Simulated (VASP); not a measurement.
# YTlO2 (R-3m) in VASP: further runs, part 2 of 2

VASP 6.6.1.

## Step 3: Single point, PBEsol (strain +0.1312 x Voigt [0, 0, 1, 0, 0, 0])

The input, INCAR:

```
SYSTEM = YTlO2
ALGO     = Normal         ! electronic algorithm
EDIFF    = 1E-6           ! SCF threshold, eV
ENCUT    = 600            ! plane-wave cutoff, eV
GGA      = PS             ! functional
GGA_COMPAT= .FALSE.      
ISIF     = 2              ! what is computed and relaxed
ISMEAR   = 0              ! smearing method
LASPH    = .TRUE.         ! aspherical terms in the spheres
LCHARG   = .FALSE.        ! write CHGCAR
LREAL    = .FALSE.        ! projectors in reciprocal space
LWAVE    = .FALSE.        ! write WAVECAR
NBANDS   = 26             ! bands
NELM     = 120            ! most SCF steps
PREC     = Accurate       ! precision mode
SIGMA    = 0.05           ! smearing width, eV
```

The input, KPOINTS:

```
k-points
0
G
  9 9 9
  0 0 0
```

The input, POSCAR:

```
YTlO2
1.0
    1.7562310296      1.0139604577      7.3534394525
   -1.7562310296      1.0139604577      7.3534394525
    0.0000000000     -2.0279209154      7.3534394525
Y Tl O
1 1 2
Direct
    0.5000000000      0.5000000000      0.5000000000
    0.0000000000      0.0000000000      0.0000000000
    0.7756830000      0.7756830000      0.7756830000
    0.2243170000      0.2243170000      0.2243170000
```

Potentials or basis: VASP PAW PBE potentials, release 64 (Y_sv, Tl_d, O).

The run is started by

```sh
$ cat potpaw_PBE.64/Y_sv/POTCAR potpaw_PBE.64/Tl_d/POTCAR potpaw_PBE.64/O/POTCAR > POTCAR
$ mpirun -np 1 vasp_std > vasp.out
```

OUTCAR:

```text
SYSTEM = YTlO2
   EDIFF = 1E-6
   ENCUT = 600
   GGA = PS
   ISIF = 2
   ISMEAR = 0
   LASPH = .TRUE.
   LREAL = .FALSE.
   NELM = 120
   PREC = Accurate

 ion  position               nearest neighbor table
   1  0.500  0.500  0.500-   4 2.39   4 2.39   3 2.39   3 2.39   4 2.39   3 2.39   2 4.20   2 4.20
                             2 4.20   2 4.20   2 4.20   2 4.20
   2  0.000  0.000  0.000-   1 4.20   1 4.20   1 4.20   1 4.20   1 4.20   1 4.20
   3  0.776  0.776  0.776-   1 2.39   1 2.39   1 2.39
   4  0.224  0.224  0.224-   1 2.39   1 2.39   1 2.39

  LATTYP: Found a trigonal (rhomboedric) cell.
 ALAT       =     7.6279443509
 COS(alpha) =     0.8939823299

  Lattice vectors:

 A1 = (   1.7562310296,   1.0139604577,   7.3534394525)
 A2 = (  -1.7562310296,   1.0139604577,   7.3534394525)
 A3 = (   0.0000000000,  -2.0279209154,   7.3534394525)

Analysis of symmetry for initial positions (statically):
=====================================================================
 Subroutine PRICEL returns:
 Original cell was already a primitive cell.

 Routine SETGRP: Setting up the symmetry group for a
 trigonal (rhombohedral) supercell.

 Subroutine GETGRP returns: Found 12 space group operations
 (whereof 12 operations were pure point group operations)
 out of a pool of 12 trial point group operations.

The static configuration has the point symmetry D_3d.

Analysis of symmetry for dynamics (positions and initial velocities):
=====================================================================
 Subroutine PRICEL returns:
 Original cell was already a primitive cell.

 Routine SETGRP: Setting up the symmetry group for a
 trigonal (rhombohedral) supercell.

 Subroutine GETGRP returns: Found 12 space group operations
 (whereof 12 operations were pure point group operations)
 out of a pool of 12 trial point group operations.

The dynamic configuration has the point symmetry D_3d.

 Subroutine INISYM returns: Found 12 space group operations
 (whereof 12 operations are pure point group operations),
 and found     1 'primitive' translations

----------------------------------------------------------------------------------------

                                     Primitive cell

  volume of cell :      78.5678

  direct lattice vectors                    reciprocal lattice vectors
     1.756231030  1.013960458  7.353439452     0.284700584  0.164371959  0.045330262
    -1.756231030  1.013960458  7.353439452    -0.284700584  0.164371959  0.045330262
     0.000000000 -2.027920915  7.353439452     0.000000000 -0.328743918  0.045330262

  length of vectors
     7.627944351  7.627944351  7.627944351     0.331854480  0.331854480  0.331854480

  position of ions in fractional coordinates (direct lattice)
     0.500000000  0.500000000  0.500000000
     0.000000000  0.000000000  0.000000000
     0.775683000  0.775683000  0.775683000
     0.224317000  0.224317000  0.224317000

  ion indices of the primitive-cell ions
   primitive index   ion index
[... 22 lines left out ...]

  Shift w.r.t. Gamma in fractional coordinates (k-lattice)
     0.000000000  0.000000000  0.000000000

 Subroutine IBZKPT returns following result:
 ===========================================

 Found     85 irreducible k-points:

 Following reciprocal coordinates:
            Coordinates               Weight
  0.000000  0.000000  0.000000      1.000000
  0.111111 -0.000000 -0.000000      6.000000
  0.222222 -0.000000  0.000000      6.000000
  0.333333 -0.000000  0.000000      6.000000
  0.444444 -0.000000  0.000000      6.000000
  0.111111  0.111111 -0.000000      6.000000
[... 16 lines left out ...]
 -0.333333  0.333333  0.000000      6.000000
  0.444444  0.444444  0.000000      6.000000
 [... further k-points ...]
   k-points           NKPTS =     85   k-points in BZ     NKDIM =     85   number of bands    NBANDS=     26
   number of dos      NEDOS =    301   number of ions     NIONS =      4
   total plane-waves  NPLWV = 262144
   dimension x,y,z NGX =    64 NGY =   64 NGZ =   64
   dimension x,y,z NGXF=   128 NGYF=  128 NGZF=  128
   ions per type =               1   1   2
   NGX,Y,Z   is equivalent  to a cutoff of  13.95, 13.95, 13.95 a.u.
   NGXF,Y,Z  is equivalent  to a cutoff of  27.90, 27.90, 27.90 a.u.
 SYSTEM =  YTlO2
   PREC   = accura    normal or accurate (medium, high low for compatibility)
   ISTART =      0    job   : 0-new  1-cont  2-samecut
   ICHARG =      2    charge: 1-file 2-atom 10-const
   ISPIN  =      1    spin polarized calculation?
   LNONCOLLINEAR =      F non collinear calculations
   LSORBIT =      F    spin-orbit coupling
   LASPH  =      T    aspherical Exc in radial PAW
   ENCUT  =  600.0 eV  44.10 Ry    6.64 a.u.  15.23 15.23 15.23*2*pi/ulx,y,z
   NELM   =    120;   NELMIN=  2; NELMDL= -5     # of ELM steps
   EDIFF  = 0.1E-05   stopping-criterion for ELM
   LREAL  =      F    real-space projection
   EDIFFG = 0.1E-04   stopping-criterion for IOM
   NSW    =      0    number of steps for IOM
   IBRION =     -1    ionic relax: 0-MD 1-quasi-New 2-CG
   NFREE  =      0    steps in history (QN), initial steepest desc. (CG)
   ISIF   =      2    stress and relaxation
   ISYM   =      2    0-nonsym 1-usesym 2-fastsym
   POTIM  = 0.5000    time-step for ionic-motion
   TEBEG  =    0.0;   TEEND  =   0.0 temperature during run
   PSTRESS=    0.0 pullay stress
   NELECT =      36.0000    total number of electrons
   NUPDOWN=      -1.0000    fix difference up-down
   EMIN   =  10.00;   EMAX   =-10.00  energy-range for DOS
   EFERMI =   0.00;   METHOD = LEGACY
   ISMEAR =     0;   SIGMA  =   0.05  broadening in eV -4-tet -1-fermi 0-gaus
   EFERMI_NEDOS =   21; number of points for ismear=-14 and -15
   IALGO  =     38    algorithm
   IMIX   =      4    mixing-type and parameters
     AMIX     =   0.40;   BMIX     =  1.00
     AMIX_MAG =   1.60;   BMIX_MAG =  1.00
  volume/ion in A,a.u.               =      19.64       132.55
  Fermi-wavevector in a.u.,A,eV,Ry     =   1.262101  2.385025 21.672713  1.592899
  Thomas-Fermi vector in A             =   2.395527
   LORBIT       =      0    0 simple, 1 ext, 2 COOP (PROOUT), +10 PAW based schemes
   GGA     = PS    functional components
   LHFCALC =     F    Hartree Fock is set to
   AEXX    =    0.0000 exact exchange contribution
   IVDW    =     0    specifies the selected vdW correction
   LEPSILON=     F    determine dielectric tensor
   LRPA    =     F    only Hartree local field effects (RPA)
 non-spin polarized calculation
 Gauss-broadening in eV      SIGMA  =   0.05
  energy-cutoff  :      600.00
  volume of cell :       78.57
 maximum number of plane-waves:      2638
 NGX is ok and might be reduce to    64
   NGX = 31   NGY = 31   NGZ = 31

 number of electron      36.0000000 magnetization

 Free energy of the ion-electron system (eV)
  ---------------------------------------------------
  ext. energy  EPLUGINS =         0.00000000
  ---------------------------------------------------
  free energy    TOTEN  =       -28.74694196 eV

  energy without entropy =      -28.74694196  energy(sigma->0) =      -28.74694196

 E-fermi :   2.4302     XC(G=0):  -9.9639

 val. band max:        2.1499698331   @ k =  -0.4444   0.4444   0.4444
 cond. band min:       3.2791549633   @ k =  -0.4444   0.4444   0.0000
 fundamental gap:      1.1291851302
 Fermi energy:         2.4302497378

 k-point     1 :       0.0000    0.0000    0.0000
  band No.  band energies     occupation
      1     -38.0275      2.00000
      2     -18.3324      2.00000
      3     -17.7730      2.00000
      4     -17.7730      2.00000
      5     -13.3537      2.00000
      6     -12.5199      2.00000
[... 685 lines left out ...]
     25      10.3251      0.00000
     26      11.3852      0.00000

 [... further k-points ...]

------------------------ aborting loop because EDIFF is reached ----------------------------------------

  FORCE on cell =-STRESS in cart. coord.  units (eV):
  Direction    XX          YY          ZZ          XY          YZ          ZX
  --------------------------------------------------------------------------------------
  -------------------------------------------------------------------------------------
  Total       -4.0871606     -4.0871606     -9.5590412      0.0000000      0.0000000     -0.0000000
  in kB      -83.3465920    -83.3465920   -194.9308068      0.0000000      0.0000000     -0.0000000
  external PRESSURE =    -120.5413303 kB  Pullay stress =       0.0000000 kB

 VOLUME and BASIS-vectors are now :
 -----------------------------------------------------------------------------
  energy-cutoff  :      600.00
  volume of cell :       78.57
      direct lattice vectors                 reciprocal lattice vectors
     1.756231030  1.013960458  7.353439452     0.284700584  0.164371959  0.045330262
    -1.756231030  1.013960458  7.353439452    -0.284700584  0.164371959  0.045330262
     0.000000000 -2.027920915  7.353439452     0.000000000 -0.328743918  0.045330262

 POSITION                                       TOTAL-FORCE (eV/Angst)
 -----------------------------------------------------------------------------------
      0.00000      0.00000     11.03016         0.000000     -0.000000      0.000000
      0.00000      0.00000      0.00000        -0.000000     -0.000000      0.000000
      0.00000      0.00000     17.11181        -0.000000      0.000000      1.160527
      0.00000      0.00000      4.94850        -0.000000     -0.000000     -1.160527
 -----------------------------------------------------------------------------------
    total drift:                                0.000000      0.000000     -0.000000

  FREE ENERGIE OF THE ION-ELECTRON SYSTEM (eV)
  ---------------------------------------------------
  free  energy   TOTEN  =       -28.7469419614 eV

  energy  without entropy=      -28.7469419614  energy(sigma->0) =      -28.74694196
```

It took 10 min on 1 thread of Intel Xeon Platinum 8559C (Emerald Rapids), shared host; peak memory 0.67 GiB.

Results:

```
Free energy            : -28.7469 eV
Pressure               : -12.1 GPa
Largest force          : 1.161 eV/Å
Band gap on the k mesh : 1.13 eV (least direct gap 1.41 eV)
```

Forces in eV/Å, atoms in the order of the input:
```
Y    0.000  0.000  0.000
Tl   0.000  0.000  0.000
O    0.000  0.000  1.161
O    0.000  0.000 -1.161
```

Levels at points of the mesh, in eV from the valence-band top:
```tsv
k point	band 14	band 15	band 16	band 17	band 18	band 19	band 20	band 21	band 22	band 23
(0.00, 0.00, 0.00)	-1.51	-1.51	-1.34	-0.16	-0.16	3.74	5.59	5.64	5.64	6.11
```

Caveat: the cell differs from its parent crystal (strain +0.1312 x Voigt [0, 0, 1, 0, 0, 0]); the cell stands under tension; the PAW data sets were made with another functional, which shifts forces and pressure a little; spin-orbit coupling is left out, which moves the levels of the heavy elements; an odd mesh through Γ misses points on the zone boundary, where band edges can lie.

## Step 4: Single point, PBEsol (strain +0.1500 x Voigt [0, 0, 1, 0, 0, 0])

The input, INCAR:

```
SYSTEM = YTlO2
PREC = Accurate
ENCUT = 600
EDIFF = 1E-6
ISMEAR = 0
SIGMA = 0.05
LREAL = .FALSE.
LASPH = .TRUE.
NELM = 120
ALGO = Normal
ISIF = 2
LWAVE = .FALSE.
LCHARG = .FALSE.
GGA = PS
NBANDS = 26
GGA_COMPAT = .FALSE.
```

The input, KPOINTS:

```
Automatic mesh
0
G
  9 9 9
  0 0 0
```

The input, POSCAR:

```
YTlO2
1.0
    1.7562310296      1.0139604577      7.4756500799
   -1.7562310296      1.0139604577      7.4756500799
    0.0000000000     -2.0279209154      7.4756500799
Y Tl O
1 1 2
Direct
    0.5000000000      0.5000000000      0.5000000000
    0.0000000000      0.0000000000      0.0000000000
    0.7756830000      0.7756830000      0.7756830000
    0.2243170000      0.2243170000      0.2243170000
```

Potentials or basis: VASP PAW PBE potentials, release 64 (Y_sv, Tl_d, O).

The run is started by

```sh
$ cat potpaw_PBE.64/Y_sv/POTCAR potpaw_PBE.64/Tl_d/POTCAR potpaw_PBE.64/O/POTCAR > POTCAR
$ mpirun -np 1 vasp_std > vasp.out
```

OUTCAR:

```text
SYSTEM = YTlO2
   PREC = Accurate
   ENCUT = 600
   EDIFF = 1E-6
   ISMEAR = 0
   LREAL = .FALSE.
   LASPH = .TRUE.
   NELM = 120
   ISIF = 2
   GGA = PS

 ion  position               nearest neighbor table
   1  0.500  0.500  0.500-   4 2.41   4 2.41   3 2.41   3 2.41   4 2.41   3 2.41
   2  0.000  0.000  0.000-
   3  0.776  0.776  0.776-   1 2.41   1 2.41   1 2.41
   4  0.224  0.224  0.224-   1 2.41   1 2.41   1 2.41

  LATTYP: Found a trigonal (rhomboedric) cell.
 ALAT       =     7.7458251566
 COS(alpha) =     0.8971846617

  Lattice vectors:

 A1 = (   1.7562310296,   1.0139604577,   7.4756500799)
 A2 = (  -1.7562310296,   1.0139604577,   7.4756500799)
 A3 = (   0.0000000000,  -2.0279209154,   7.4756500799)

Analysis of symmetry for initial positions (statically):
=====================================================================
 Subroutine PRICEL returns:
 Original cell was already a primitive cell.

 Routine SETGRP: Setting up the symmetry group for a
 trigonal (rhombohedral) supercell.

 Subroutine GETGRP returns: Found 12 space group operations
[... 167 lines left out ...]

  energy without entropy =      -28.58272749  energy(sigma->0) =      -28.58272749

 E-fermi :   2.3763     XC(G=0):  -9.8826

 val. band max:        2.0227375288   @ k =  -0.4444   0.4444   0.4444
 cond. band min:       3.0599089443   @ k =  -0.4444   0.4444   0.0000
 fundamental gap:      1.0371714155
 Fermi energy:         2.3763294863

 k-point     1 :       0.0000    0.0000    0.0000
  band No.  band energies     occupation
      1     -38.1846      2.00000
      2     -18.4587      2.00000
      3     -17.9287      2.00000
      4     -17.9287      2.00000
      5     -13.4029      2.00000
      6     -12.6082      2.00000
[... 685 lines left out ...]
     25      10.1049      0.00000
     26      11.1750      0.00000

 [... further k-points ...]

------------------------ aborting loop because EDIFF is reached ----------------------------------------

  FORCE on cell =-STRESS in cart. coord.  units (eV):
  Direction    XX          YY          ZZ          XY          YZ          ZX
  --------------------------------------------------------------------------------------
  -------------------------------------------------------------------------------------
  Total       -4.1937534     -4.1937534    -10.5244254      0.0000000      0.0000000      0.0000000
  in kB      -84.1221950    -84.1221950   -211.1086838      0.0000000      0.0000000      0.0000000
  external PRESSURE =    -126.4510246 kB  Pullay stress =       0.0000000 kB

 VOLUME and BASIS-vectors are now :
 -----------------------------------------------------------------------------
  energy-cutoff  :      600.00
  volume of cell :       79.87
      direct lattice vectors                 reciprocal lattice vectors
     1.756231030  1.013960458  7.475650080     0.284700584  0.164371959  0.044589210
    -1.756231030  1.013960458  7.475650080    -0.284700584  0.164371959  0.044589210
     0.000000000 -2.027920915  7.475650080     0.000000000 -0.328743918  0.044589210

 POSITION                                       TOTAL-FORCE (eV/Angst)
 -----------------------------------------------------------------------------------
      0.00000      0.00000     11.21348         0.000000      0.000000     -0.000000
      0.00000      0.00000      0.00000         0.000000      0.000000     -0.000000
      0.00000      0.00000     17.39620         0.000000     -0.000000      1.301796
      0.00000      0.00000      5.03075         0.000000      0.000000     -1.301796
 -----------------------------------------------------------------------------------
    total drift:                                0.000000      0.000000     -0.000000

  FREE ENERGIE OF THE ION-ELECTRON SYSTEM (eV)
  ---------------------------------------------------
  free  energy   TOTEN  =       -28.5827274853 eV

  energy  without entropy=      -28.5827274853  energy(sigma->0) =      -28.58272749
```

OSZICAR:

```text
N       E                     dE             d eps       ncg     rms          rms(c)
DAV:   1     0.231176981321E+03    0.23118E+03   -0.20300E+04  4452   0.147E+03
DAV:   2    -0.187193783534E+02   -0.24990E+03   -0.24015E+03  5280   0.340E+02
DAV:   3    -0.340514920532E+02   -0.15332E+02   -0.15232E+02  6122   0.731E+01
DAV:   4    -0.347257281779E+02   -0.67424E+00   -0.67272E+00  6582   0.105E+01
DAV:   5    -0.347337168584E+02   -0.79887E-02   -0.79879E-02  5442   0.114E+00    0.273E+01
DAV:   6    -0.291818087084E+02    0.55519E+01   -0.23985E+01  4728   0.320E+01    0.282E+01
DAV:   7    -0.288400728894E+02    0.34174E+00   -0.27190E+00  5294   0.841E+00    0.217E+01
DAV:   8    -0.286774092989E+02    0.16266E+00   -0.19254E+00  5120   0.820E+00    0.113E+01
DAV:   9    -0.285815972392E+02    0.95812E-01   -0.30101E-01  5010   0.314E+00    0.465E-01
DAV:  10    -0.285825034584E+02   -0.90622E-03   -0.11025E-02  5752   0.508E-01    0.281E-01
DAV:  11    -0.285827667308E+02   -0.26327E-03   -0.13684E-03  5356   0.227E-01    0.774E-02
DAV:  12    -0.285827177636E+02    0.48967E-04   -0.23038E-04  5318   0.775E-02    0.297E-02
DAV:  13    -0.285827265158E+02   -0.87522E-05   -0.20407E-05  4956   0.247E-02    0.611E-03
DAV:  14    -0.285827277145E+02   -0.11988E-05   -0.33346E-06  5106   0.117E-02    0.616E-03
DAV:  15    -0.285827274853E+02    0.22925E-06   -0.59506E-07  2576   0.434E-03
   1 F= -.28582727E+02 E0= -.28582727E+02  d E =-.442979E-25
```

Wall time 11 min (1 thread of Intel Xeon Platinum 8559C (Emerald Rapids), shared host); peak memory 0.68 GiB.

What came out:

- Free energy: -28.5827 eV
- Pressure: -12.6 GPa
- Largest force: 1.302 eV/Å
- Band gap on the k mesh: 1.04 eV (least direct gap 1.30 eV)

Forces on the atoms (eV/Å):
```
Y    0.000  0.000  0.000
Tl   0.000  0.000  0.000
O    0.000  0.000  1.302
O    0.000  0.000 -1.302
```

Caveat: the cell differs from its parent crystal (strain +0.1500 x Voigt [0, 0, 1, 0, 0, 0]); the cell stands under tension; the PAW data sets were made with another functional, which shifts forces and pressure a little; spin-orbit coupling is left out, which moves the levels of the heavy elements; an odd mesh through Γ misses points on the zone boundary, where band edges can lie.

## Step 5: Summary

| cell | gap on the mesh (eV) | pressure (GPa) | largest force (eV/Å) |
| --- | --- | --- | --- |
| a = 7.511 Å, angles 27.0°, 4 atoms | 1.22 | -11.4 | 1.02 |
| a = 7.628 Å, angles 26.6°, 4 atoms | 1.13 | -12.1 | 1.16 |
| a = 7.746 Å, angles 26.2°, 4 atoms | 1.04 | -12.6 | 1.30 |

Alike in all rows: task single point; level PBEsol; potentials or basis VASP PAW PBE potentials, release 64 (Y_sv, Tl_d, O); no spin polarisation; k mesh 9 × 9 × 9; cutoff (eV) 600; smearing gaussian 0.05 eV.

Caveats: the cell stands under tension; the PAW data sets were made with another functional, which shifts forces and pressure a little; spin-orbit coupling is left out, which moves the levels of the heavy elements; an odd mesh through Γ misses points on the zone boundary, where band edges can lie.

Total energies depend on the potentials used, so only differences within one code and one set of settings carry meaning.
